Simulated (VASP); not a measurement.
# CaSiAu: work function with PBE

Slab: CaSiAu, a slab with vacuum.

```xyz
9
Lattice="3.9425 0.0000 0.0000 0.0000 4.3276 0.0000 0.0000 0.0000 24.9941" Properties=species:S:1:pos:R:3 pbc="T T T"
Si    1.9712    2.1638    7.5000
Si    1.9712    0.0000   11.2478
Si    1.9712    2.1638   14.9956
Ca    0.0000    0.0000    8.7493
Ca    0.0000    2.1638   12.4971
Ca    0.0000    0.0000   16.2449
Au    1.9712    2.1638    9.9985
Au    1.9712    4.3276   13.7463
Au    1.9712    2.1638   17.4941
```

The cell isn't the ideal one: the (1 0 0) slab of CaSiAu, cut from the database cell, not relaxed.

- Program: VASP 6.6.1
- Task: work function
- Functional: PBE
- Potentials or basis: VASP PAW PBE potentials, release 64 (Si, Ca_sv, Au)
- Cutoff: 520 eV
- k mesh: 7 × 6 × 1
- Occupations: gaussian, width 0.05 eV
- Spin: no spin polarisation
- Dipole correction: yes
- Further INCAR settings: ALGO = Fast; EDIFF = 1e-06

```yaml
Largest_force: 0.410 eV/Å
Band_gap_on_the_k_mesh: none (metal or under the smearing width)
Work_function_of_the_upper_face: 4.16 eV
Work_function_of_the_lower_face: 5.13 eV
```

Forces in eV/Å, atoms in the order of the input:
```
Si   0.000  0.000  0.253
Si   0.000  0.000  0.275
Si   0.000  0.000 -0.083
Ca   0.000  0.000 -0.410
Ca   0.000  0.000 -0.102
Ca   0.000  0.000  0.060
Au   0.000  0.000 -0.080
Au   0.000  0.000  0.301
Au   0.000  0.000 -0.213
```

Levels at points of the mesh, in eV from the Fermi level:
```
           k point  band 33  band 34  band 35  band 36  band 37  band 38  band 39  band 40  band 41  band 42
(0.00, 0.00, 0.00)    -1.19    -0.71    -0.02     0.26     0.27     0.61     1.10     1.12     1.33     1.79
(0.00, 0.50, 0.00)    -3.53    -2.33    -0.95    -0.77     0.03     0.10     0.87     0.94     1.23     2.04
```

Wall time 9.5 min on 1 thread of Intel(R) Xeon(R) 6975P-C (Granite Rapids), on a shared host, peak memory 0.62 GiB.

Spin-orbit coupling is left out, which matters for the levels of Au.
